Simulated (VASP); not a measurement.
## Ca8SF15 (a cell with a defect) (Fluorite): single point with PBE

Ca8SF15 (a cell with a defect) (Fluorite):

```
CELL_PARAMETERS angstrom
0.00000 5.46200 5.46200
5.46200 0.00000 5.46200
5.46200 5.46200 0.00000
ATOMIC_POSITIONS crystal
Ca 0.99453 0.99453 0.99453
Ca 0.99453 0.99453 0.51641
Ca 0.99453 0.51641 0.99453
Ca 0.99685 0.50105 0.50105
Ca 0.51641 0.99453 0.99453
Ca 0.50105 0.99685 0.50105
Ca 0.50105 0.50105 0.99685
Ca 0.50105 0.50105 0.50105
S 0.12500 0.12500 0.12500
F 0.12346 0.12346 0.62654
F 0.12346 0.62654 0.12346
F 0.12346 0.62654 0.62654
F 0.62654 0.12346 0.12346
F 0.62654 0.12346 0.62654
F 0.62654 0.62654 0.12346
F 0.62500 0.62500 0.62500
F 0.37500 0.37500 0.37500
F 0.39050 0.39050 0.85950
F 0.39050 0.85950 0.39050
F 0.39050 0.85950 0.85950
F 0.85950 0.39050 0.39050
F 0.85950 0.39050 0.85950
F 0.85950 0.85950 0.39050
F 0.87500 0.87500 0.87500
```

```yaml
Program: VASP 6.6.1
Task: single point
Functional: PBE
Potentials_or_basis: VASP PAW PBE potentials, release 64 (Ca_sv, S, F)
Cutoff: 520 eV
k_mesh: 3 × 3 × 3
Occupations: fermi-dirac, width 0.01 eV
Spin: no spin polarisation
Dipole_correction: no
Charge: -1
Further_INCAR_settings: LREAL = Auto; ALGO = Normal; EDIFF = 1e-06; NBANDS = 114; NELECT = 192.0
```

```yaml
Largest_force: 0.042 eV/Å
Band_gap_on_the_k_mesh: 4.62 eV, direct
```

Forces in eV/Å, atoms in the order of the input:
```
Ca  -0.008 -0.008 -0.008
Ca   0.008  0.008 -0.008
Ca   0.008 -0.008  0.008
Ca  -0.022  0.022  0.022
Ca  -0.008  0.008  0.008
Ca   0.022 -0.022  0.022
Ca   0.022  0.022 -0.022
Ca  -0.022 -0.022 -0.022
S    0.000  0.000  0.000
F    0.000  0.000  0.027
F    0.000  0.027  0.000
F   -0.027  0.000  0.000
F    0.027  0.000  0.000
F    0.000 -0.027  0.000
F    0.000  0.000 -0.027
F    0.000  0.000  0.000
F    0.000  0.000  0.000
F    0.000  0.000 -0.042
F    0.000 -0.042  0.000
F    0.042  0.000  0.000
F   -0.042  0.000  0.000
F    0.000  0.042  0.000
F    0.000  0.000  0.042
F    0.000  0.000  0.000
```

Levels at points of the mesh, in eV from the valence-band top:
```csv
k point,band 94,band 95,band 96,band 97,band 98,band 99
"(0.00, 0.00, 0.00)",0.00,0.00,0.00,4.62,5.27,5.27
```

Run time: 8.5 min on 1 thread of Intel(R) Xeon(R) Platinum 8259CL CPU @ 2.50GHz (Skylake/Cascade Lake), on a shared host, peak memory 0.53 GiB.

Caveat: the cell carries a net charge on a neutralising background, which shifts energy and pressure; the cell is charged against a uniform background, so pressure and absolute levels hang on convention. Expect the measured gap to be larger: semilocal functionals such as PBE lack the derivative discontinuity.
